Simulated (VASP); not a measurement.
# CsPbCl3 in VASP 6.6.1, single-point calculation

INCAR

```
LCHARG = .FALSE.
IBRION = -1
LASPH = .TRUE.
EDIFF = 1E-7
GGA = PE
ISMEAR = -1
LREAL = .FALSE.
ENCUT = 45
NELM = 60
NSW = 0
LWAVE = .FALSE.
NBANDS = 30
SIGMA = 0.02
PREC = Accurate
ISIF = 2
```

KPOINTS

```
KPOINTS created by Atomic Simulation Environment
0
Gamma
4 4 4
0 0 0
```

POSCAR

```
Cs Pb Cl
 1.0000000000000000
     5.3457761936999999    0.0000000000000000    0.0000000000000000
     0.0000000000000000    5.3457761936999999    0.0000000000000000
     0.0000000000000000    0.0000000000000000    5.3457761936999999
 Cs  Pb  Cl
   1   1   3
Cartesian
  0.0000000000000000  0.0000000000000000  0.0000000000000000
  2.6728880968499995  2.6728880968499995  2.6728880968499995
  2.6728880968499995  2.6728880968499995  0.0000000000000000
  0.0000000000000000  2.6728880968499995  2.6728880968499995
  2.6728880968499995  0.0000000000000000  2.6728880968499995
```

The recommended PBE PAW datasets give the neutral cell 44 valence electrons.

Command

```
mpirun -np 1 vasp_std
```

OSZICAR

```
N       E                     dE             d eps       ncg     rms          rms(c)
DAV:   1     0.237832573897E+02    0.23783E+02   -0.33697E+03   734   0.182E+02
DAV:   2    -0.156380105663E+02   -0.39421E+02   -0.37945E+02   682   0.639E+01
DAV:   3    -0.163467935010E+02   -0.70878E+00   -0.70370E+00   752   0.773E+00
DAV:   4    -0.163500989658E+02   -0.33055E-02   -0.33050E-02   644   0.331E-01
DAV:   5    -0.163501462548E+02   -0.47289E-04   -0.47277E-04   718   0.229E-02    0.346E+02
DAV:   6     0.222008011506E+03    0.23836E+03   -0.23511E+02   718   0.470E+01    0.216E+02
DAV:   7     0.300169706251E+03    0.78162E+02   -0.97364E+01   766   0.426E+01    0.178E+01
DAV:   8     0.301208582609E+03    0.10389E+01   -0.50370E+00   668   0.701E+00    0.559E+00
DAV:   9     0.301424982667E+03    0.21640E+00   -0.32291E-01   640   0.258E+00    0.292E-01
DAV:  10     0.301426349951E+03    0.13673E-02   -0.13893E-02   676   0.429E-01    0.255E-01
DAV:  11     0.301426907660E+03    0.55771E-03   -0.17415E-03   680   0.182E-01    0.172E-01
DAV:  12     0.301426859503E+03   -0.48156E-04   -0.15600E-04   658   0.592E-02    0.101E-01
DAV:  13     0.301426850736E+03   -0.87676E-05   -0.16925E-05   652   0.184E-02    0.563E-03
DAV:  14     0.301426850285E+03   -0.45029E-06   -0.48223E-07   602   0.254E-03    0.340E-03
DAV:  15     0.301426849956E+03   -0.32934E-06   -0.33849E-08   410   0.867E-04    0.571E-04
DAV:  16     0.301426849948E+03   -0.85565E-08   -0.30024E-09   342   0.197E-04
   1 F= 0.30142685E+03 E0= 0.30143196E+03  d E =-.102158E-01
```

Standard output (part)

```
POSCAR found type information on POSCAR CsPbCl
 POSCAR found :  3 types and       5 ions
 LDA part: xc-table for (Slater+PW92), standard interpolation
 POSCAR, INCAR and KPOINTS ok, starting setup
 WAVECAR not read
 entering main loop
 the old and the new charge density differ
    0.346E+02
```

It converged. Results: gap between bands v and c on the k mesh -4.92 eV (bands overlap: a metal); least direct gap on the k mesh 0.00 eV; pressure -268.5 GPa. Band v is the last that the valence electrons fill when counted band by band, and c is the next.

Question: What is wrong with this input?

Answer: Cutoff far too low. On sound settings PBE gives a gap of 1.17 eV on its mesh and a pressure of 7.7 GPa for the intended cell. This run's energy (σ→0) differs from it by 63653 meV an atom.

The VASP run behind this (5 atoms in its input) took 7 s of wall time on one MPI rank of Intel Xeon Platinum 8488C. The host was shared with other jobs, which can slow a run.
